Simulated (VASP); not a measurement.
# TiZn3 (Pm-3m) in VASP: further runs

Runs on TiZn3. Level: r2SCAN. Tasks: single point, relaxation of cell and atoms.

All numbers are computed with VASP 6.6.1; they aren't measurements. Logs are shortened: lines on timing, memory, paths and dates and some standing lists are left out, and cuts for length are marked.

## 1. The cell of the first run

It takes space group Pm-3m (No. 221, cubic). The conventional cell has a = 3.879 Å, b = 3.879 Å, c = 3.879 Å, α = 90.00°, β = 90.00°, γ = 90.00°. Ti (site symmetry m-3m) has 12 Zn at 2.74 Å within 3.6 Å. Zn (site symmetry 4/mmm) has 4 Ti at 2.74 Å and 8 Zn at 2.74 Å within 3.6 Å.

## 2. Single point, r2SCAN

Input file POSCAR:

```
TiZn3
1.0
    3.8789904935      0.0000000000      0.0000000000
    0.0000000000      3.8789904935      0.0000000000
    0.0000000000      0.0000000000      3.8789904935
Ti Zn
1 3
Direct
    0.0000000000      0.0000000000      0.0000000000
    0.0000000000      0.5000000000      0.5000000000
    0.5000000000      0.0000000000      0.5000000000
    0.5000000000      0.5000000000      0.0000000000
```

Input file INCAR.step1:

```
PREC = Accurate
ENCUT = 520
ISMEAR = 0
SIGMA = 0.05
LREAL = F
LASPH = T
NELM = 80
NBANDS = 32
GGA = PE
ALGO = Normal
EDIFF = 1E-4
LWAVE = T
LCHARG = F
```

Input file INCAR.step2:

```
PREC = Accurate
ENCUT = 520
EDIFF = 1E-6
ISMEAR = 0
SIGMA = 0.05
LREAL = F
LASPH = T
NELM = 80
ALGO = Normal
ISIF = 2
LWAVE = F
LCHARG = F
METAGGA = R2SCAN
LMIXTAU = T
NBANDS = 32
ISTART = 1
```

Input file KPOINTS:

```
Automatic mesh
0
Gamma
  7 7 7
```

Potentials or basis: VASP PAW PBE potentials, release 64 (Ti_sv, Zn).

On the command line:

```sh
$ cat potpaw_PBE.64/Ti_sv/POTCAR potpaw_PBE.64/Zn/POTCAR > POTCAR
$ cp INCAR.step1 INCAR
$ mpirun -np 1 vasp_std > vasp.out
$ cp INCAR.step2 INCAR
$ mpirun -np 1 vasp_std > vasp.out
```

OUTCAR:

```text
PREC = Accurate
   ENCUT = 520
   EDIFF = 1E-6
   ISMEAR = 0
   LREAL = F
   LASPH = T
   NELM = 80
   ISIF = 2
   METAGGA = R2SCAN
   ISTART = 1

 ion  position               nearest neighbor table
   1  0.000  0.000  0.000-   2 2.74   3 2.74   4 2.74   2 2.74   3 2.74   2 2.74   4 2.74   2 2.74
                             3 2.74   4 2.74   3 2.74   4 2.74
   2  0.000  0.500  0.500-   1 2.74   3 2.74   4 2.74   1 2.74   4 2.74   1 2.74   3 2.74   1 2.74
                             3 2.74   4 2.74   4 2.74   3 2.74
   3  0.500  0.000  0.500-   1 2.74   2 2.74   4 2.74   1 2.74   4 2.74   2 2.74   4 2.74   4 2.74
                             1 2.74   2 2.74   1 2.74   2 2.74
   4  0.500  0.500  0.000-   1 2.74   2 2.74   3 2.74   2 2.74   3 2.74   1 2.74   3 2.74   3 2.74
                             1 2.74   2 2.74   2 2.74   1 2.74

  LATTYP: Found a simple cubic cell.
 ALAT       =     3.8789904935

  Lattice vectors:

 A1 = (   3.8789904935,   0.0000000000,   0.0000000000)
 A2 = (   0.0000000000,   3.8789904935,   0.0000000000)
 A3 = (   0.0000000000,   0.0000000000,   3.8789904935)

Analysis of symmetry for initial positions (statically):
=====================================================================
 Subroutine PRICEL returns:
 Original cell was already a primitive cell.

 Routine SETGRP: Setting up the symmetry group for a
 simple cubic supercell.

 Subroutine GETGRP returns: Found 48 space group operations
 (whereof 48 operations were pure point group operations)
 out of a pool of 48 trial point group operations.

The static configuration has the point symmetry O_h .

Analysis of symmetry for dynamics (positions and initial velocities):
=====================================================================
 Subroutine PRICEL returns:
 Original cell was already a primitive cell.

 Routine SETGRP: Setting up the symmetry group for a
 simple cubic supercell.

 Subroutine GETGRP returns: Found 48 space group operations
 (whereof 48 operations were pure point group operations)
 out of a pool of 48 trial point group operations.

The dynamic configuration has the point symmetry O_h .

 Subroutine INISYM returns: Found 48 space group operations
 (whereof 48 operations are pure point group operations),
 and found     1 'primitive' translations

----------------------------------------------------------------------------------------

                                     Primitive cell

  volume of cell :      58.3655

  direct lattice vectors                    reciprocal lattice vectors
     3.878990493  0.000000000  0.000000000     0.257799033  0.000000000  0.000000000
     0.000000000  3.878990493  0.000000000     0.000000000  0.257799033  0.000000000
     0.000000000  0.000000000  3.878990493     0.000000000  0.000000000  0.257799033

  length of vectors
     3.878990493  3.878990493  3.878990493     0.257799033  0.257799033  0.257799033

  position of ions in fractional coordinates (direct lattice)
     0.000000000  0.000000000  0.000000000
     0.000000000  0.500000000  0.500000000
     0.500000000  0.000000000  0.500000000
     0.500000000  0.500000000  0.000000000

  ion indices of the primitive-cell ions
   primitive index   ion index
                 1           1
                 2           2
                 3           3
                 4           4

----------------------------------------------------------------------------------------

 KPOINTS: Automatic mesh

Automatic generation of k-mesh.
 Grid dimensions read from file:
 generate k-points for:    7    7    7

 Generating k-lattice:

  Cartesian coordinates                     Fractional coordinates (reciprocal lattice)
     0.036828433  0.000000000  0.000000000     0.142857143  0.000000000  0.000000000
     0.000000000  0.036828433  0.000000000     0.000000000  0.142857143  0.000000000
     0.000000000  0.000000000  0.036828433     0.000000000  0.000000000  0.142857143

  Length of vectors
     0.036828433  0.036828433  0.036828433

  Shift w.r.t. Gamma in fractional coordinates (k-lattice)
     0.000000000  0.000000000  0.000000000

 Subroutine IBZKPT returns following result:
 ===========================================

 Found     20 irreducible k-points:

 Following reciprocal coordinates:
            Coordinates               Weight
  0.000000  0.000000  0.000000      1.000000
  0.142857  0.000000  0.000000      6.000000
  0.285714  0.000000  0.000000      6.000000
  0.428571  0.000000  0.000000      6.000000
  0.142857  0.142857  0.000000     12.000000
  0.285714  0.142857  0.000000     24.000000
[... 12 lines left out ...]
  0.428571  0.428571  0.285714     24.000000
  0.428571  0.428571  0.428571      8.000000
   k-points           NKPTS =     20   k-points in BZ     NKDIM =     20   number of bands    NBANDS=     32
   number of dos      NEDOS =    301   number of ions     NIONS =      4
   total plane-waves  NPLWV =  27000
   dimension x,y,z NGX =    30 NGY =   30 NGZ =   30
   dimension x,y,z NGXF=    60 NGYF=   60 NGZF=   60
   ions per type =               1   3
   NGX,Y,Z   is equivalent  to a cutoff of  12.86, 12.86, 12.86 a.u.
   NGXF,Y,Z  is equivalent  to a cutoff of  25.71, 25.71, 25.71 a.u.
 SYSTEM =  unknown system
   PREC   = accura    normal or accurate (medium, high low for compatibility)
   ISTART =      1    job   : 0-new  1-cont  2-samecut
   ICHARG =      0    charge: 1-file 2-atom 10-const
   ISPIN  =      1    spin polarized calculation?
   LNONCOLLINEAR =      F non collinear calculations
   LSORBIT =      F    spin-orbit coupling
   LASPH  =      T    aspherical Exc in radial PAW
   ENCUT  =  520.0 eV  38.22 Ry    6.18 a.u.   7.21  7.21  7.21*2*pi/ulx,y,z
   NELM   =     80;   NELMIN=  2; NELMDL=  0     # of ELM steps
   EDIFF  = 0.1E-05   stopping-criterion for ELM
   LREAL  =      F    real-space projection
   EDIFFG = 0.1E-04   stopping-criterion for IOM
   NSW    =      0    number of steps for IOM
   IBRION =     -1    ionic relax: 0-MD 1-quasi-New 2-CG
   NFREE  =      0    steps in history (QN), initial steepest desc. (CG)
   ISIF   =      2    stress and relaxation
   ISYM   =      2    0-nonsym 1-usesym 2-fastsym
   POTIM  = 0.5000    time-step for ionic-motion
   TEBEG  =    0.0;   TEEND  =   0.0 temperature during run
   PSTRESS=    0.0 pullay stress
   NELECT =      48.0000    total number of electrons
   NUPDOWN=      -1.0000    fix difference up-down
   EMIN   =  10.00;   EMAX   =-10.00  energy-range for DOS
   EFERMI =   0.00;   METHOD = LEGACY
   ISMEAR =     0;   SIGMA  =   0.05  broadening in eV -4-tet -1-fermi 0-gaus
   EFERMI_NEDOS =   21; number of points for ismear=-14 and -15
   IALGO  =     38    algorithm
   IMIX   =      4    mixing-type and parameters
     AMIX     =   0.40;   BMIX     =  1.00
     AMIX_MAG =   1.60;   BMIX_MAG =  1.00
  volume/ion in A,a.u.               =      14.59        98.47
  Fermi-wavevector in a.u.,A,eV,Ry     =   1.533804  2.898469 32.008449  2.352555
  Thomas-Fermi vector in A             =   2.640820
   LORBIT       =      0    0 simple, 1 ext, 2 COOP (PROOUT), +10 PAW based schemes
   METAGGA = R2SCAN    functional components
   LHFCALC =     F    Hartree Fock is set to
   AEXX    =    0.0000 exact exchange contribution
   IVDW    =     0    specifies the selected vdW correction
   LEPSILON=     F    determine dielectric tensor
   LRPA    =     F    only Hartree local field effects (RPA)
 non-spin polarized calculation
 Gauss-broadening in eV      SIGMA  =   0.05
  energy-cutoff  :      520.00
  volume of cell :       58.37
 maximum number of plane-waves:      1588
 NGX is ok and might be reduce to    30
   NGX = 15   NGY = 15   NGZ = 15

 number of electron      47.9999894 magnetization

 Free energy of the ion-electron system (eV)
  ---------------------------------------------------
  ext. energy  EPLUGINS =         0.00000000
  ---------------------------------------------------
  free energy    TOTEN  =       -40.53078589 eV

  energy without entropy =      -40.52362113  energy(sigma->0) =      -40.52720351

 E-fermi :   4.5393     XC(G=0): -13.0339

 val. band max:        4.5358620789   @ k =   0.1429   0.1429   0.0000
 cond. band min:       4.5405589770   @ k =   0.2857   0.2857   0.0000
 fundamental gap:      0.0046968981
 Fermi energy:         4.5392863791

 k-point     1 :       0.0000    0.0000    0.0000
  band No.  band energies     occupation
      1     -54.5847      2.00000
      2     -29.8068      2.00000
      3     -29.8068      2.00000
      4     -29.8068      2.00000
      5      -5.3531      2.00000
      6      -3.5104      2.00000
[... 24 lines left out ...]
     31      10.6769      0.00000
     32      13.7591      0.00000

 k-point     2 :       0.1429    0.0000    0.0000
  band No.  band energies     occupation
      1     -54.5845      2.00000
      2     -29.8116      2.00000
      3     -29.8067      2.00000
      4     -29.8067      2.00000
      5      -5.1284      2.00000
      6      -3.4604      2.00000
[... 24 lines left out ...]
     31      11.8781      0.00000
     32      13.4937      0.00000

 k-point     3 :       0.2857    0.0000    0.0000
  band No.  band energies     occupation
      1     -54.5840      2.00000
      2     -29.8224      2.00000
      3     -29.8063      2.00000
      4     -29.8063      2.00000
      5      -4.4900      2.00000
      6      -3.3317      2.00000
[... 24 lines left out ...]
     31      12.1564      0.00000
     32      12.1564      0.00000

 k-point     4 :       0.4286    0.0000    0.0000
  band No.  band energies     occupation
      1     -54.5836      2.00000
      2     -29.8310      2.00000
      3     -29.8060      2.00000
      4     -29.8060      2.00000
      5      -3.7172      2.00000
      6      -3.2237      2.00000
[... 514 lines left out ...]
     31      10.3360      0.00000
     32      12.6199      0.00000

 k-point    19 :       0.4286    0.4286    0.2857
  band No.  band energies     occupation
      1     -54.5821      2.00000
      2     -29.8258      2.00000
      3     -29.8255      2.00000
      4     -29.8176      2.00000
      5      -3.4170      2.00000
      6      -3.3226      2.00000
[... 24 lines left out ...]
     31       9.3952      0.00000
     32      11.1009      0.00000

 k-point    20 :       0.4286    0.4286    0.4286
  band No.  band energies     occupation
      1     -54.5817      2.00000
      2     -29.8247      2.00000
      3     -29.8244      2.00000
      4     -29.8244      2.00000
      5      -3.4707      2.00000
      6      -3.4172      2.00000
[... 24 lines left out ...]
     31       8.8677      0.00000
     32       9.7262      0.00000

------------------------ aborting loop because EDIFF is reached ----------------------------------------

  FORCE on cell =-STRESS in cart. coord.  units (eV):
  Direction    XX          YY          ZZ          XY          YZ          ZX
  --------------------------------------------------------------------------------------
  -------------------------------------------------------------------------------------
  Total        0.1588822      0.1588822      0.1588822     -0.0000000     -0.0000000      0.0000000
  in kB        4.3614377      4.3614377      4.3614377     -0.0000000     -0.0000000      0.0000000
  external PRESSURE =       4.3614377 kB  Pullay stress =       0.0000000 kB

 VOLUME and BASIS-vectors are now :
 -----------------------------------------------------------------------------
  energy-cutoff  :      520.00
  volume of cell :       58.37
      direct lattice vectors                 reciprocal lattice vectors
     3.878990493  0.000000000  0.000000000     0.257799033  0.000000000  0.000000000
     0.000000000  3.878990493  0.000000000     0.000000000  0.257799033  0.000000000
     0.000000000  0.000000000  3.878990493     0.000000000  0.000000000  0.257799033

 POSITION                                       TOTAL-FORCE (eV/Angst)
 -----------------------------------------------------------------------------------
      0.00000      0.00000      0.00000         0.000000      0.000000      0.000000
      0.00000      1.93950      1.93950         0.000000      0.000000      0.000000
      1.93950      0.00000      1.93950         0.000000      0.000000      0.000000
      1.93950      1.93950      0.00000         0.000000      0.000000      0.000000
 -----------------------------------------------------------------------------------
    total drift:                                0.000000      0.000000     -0.000000

  FREE ENERGIE OF THE ION-ELECTRON SYSTEM (eV)
  ---------------------------------------------------
  free  energy   TOTEN  =       -40.5307858946 eV

  energy  without entropy=      -40.5236211317  energy(sigma->0) =      -40.52720351
```

Wall time 2.4 min (1 thread of Intel Xeon Platinum 8488C (Sapphire Rapids), shared host); peak memory 0.18 GiB.

What came out:

* Free energy: -40.5308 eV
* Pressure: 0.4 GPa
* Band gap on the k mesh: zero (bands 24 and 25 overlap by 2.06 eV)

Caveat: the PAW data sets were made with another functional, which shifts forces and pressure a little.

## 3. Relaxation of cell and atoms, r2SCAN

This run uses another cell than the first one, of 15.20 Å³/atom.

Input file POSCAR:

```
TiZn3
1.0
    3.9322000000      0.0000000000      0.0000000000
    0.0000000000      3.9322000000      0.0000000000
    0.0000000000      0.0000000000      3.9322000000
Ti Zn
1 3
Direct
    0.0000000000      0.0000000000      0.0000000000
    0.0000000000      0.5000000000      0.5000000000
    0.5000000000      0.0000000000      0.5000000000
    0.5000000000      0.5000000000      0.0000000000
```

Input file INCAR.step1:

```
SYSTEM = TiZn3
  PREC = Accurate
  ENCUT = 600
  ISMEAR = 0
  SIGMA = 0.05
  LREAL = .False.
  LASPH = .True.
  NELM = 80
  GGA = PE
  ALGO = Normal
  EDIFF = 1E-4
  LWAVE = .True.
  LCHARG = .False.
```

Input file INCAR.step2:

```
SYSTEM = TiZn3
  PREC = Accurate
  ENCUT = 600
  EDIFF = 1E-6
  ISMEAR = 0
  SIGMA = 0.05
  LREAL = .False.
  LASPH = .True.
  NELM = 80
  ALGO = Normal
  ISIF = 3
  LWAVE = .False.
  LCHARG = .False.
  METAGGA = R2SCAN
  LMIXTAU = .True.
  IBRION = 2
  NSW = 80
  EDIFFG = -0.02
  ISTART = 1
```

Input file KPOINTS:

```
regular mesh
0
Gamma
  7 7 7
  0 0 0
```

Potentials or basis: VASP PAW PBE potentials, release 64 (Ti_sv, Zn).

On the command line:

```sh
$ cat potpaw_PBE.64/Ti_sv/POTCAR potpaw_PBE.64/Zn/POTCAR > POTCAR
$ cp INCAR.step1 INCAR
$ mpirun -np 1 vasp_std > vasp.out
$ cp INCAR.step2 INCAR
$ mpirun -np 1 vasp_std > vasp.out
```

It took 3.5 min on 1 thread of Intel Xeon Platinum 8488C (Sapphire Rapids), shared host; peak memory 0.21 GiB.

Results (log left out):

```
Free energy                           : -40.5332 eV
Relaxed volume                        : 14.61 Å³/atom
Relaxed cell                          : a = 3.880 Å, b = 3.880 Å, c = 3.880 Å, α = 90.00°, β = 90.00°, γ = 90.00°
Space group after relaxing (to 0.1 Å) : Pm-3m (No. 221)
Energy gained by relaxing             : 7.7 meV/atom
Ionic steps                           : 3
Pressure after relaxing               : 0.1 GPa
Band gap on the k mesh                : zero (bands 24 and 25 overlap by 2.06 eV)
```

Step by step:
```csv
step,energy change (eV),largest force (eV/Å),pressure (GPa),volume (Å³)
1,0.0000,0.0000,-3.90,60.80
2,-0.0267,0.0000,1.82,57.60
3,-0.0310,0.0000,0.09,58.42
```

Final structure:
```
CELL_PARAMETERS angstrom
3.88029 0.00000 0.00000
0.00000 3.88029 0.00000
0.00000 0.00000 3.88029
ATOMIC_POSITIONS crystal
Ti 0.00000 0.00000 0.00000
Zn 0.00000 0.50000 0.50000
Zn 0.50000 0.00000 0.50000
Zn 0.50000 0.50000 0.00000
```

Levels at points of the mesh, in eV from the Fermi level:
| k point | band 21 | band 22 | band 23 | band 24 | band 25 | band 26 | band 27 | band 28 |
| --- | --- | --- | --- | --- | --- | --- | --- | --- |
| (0.00, 0.00, 0.00) | -0.73 | -0.73 | 0.15 | 0.15 | 0.15 | 1.65 | 1.65 | 1.65 |

Caveat: the PAW data sets were made with another functional, which shifts forces and pressure a little.
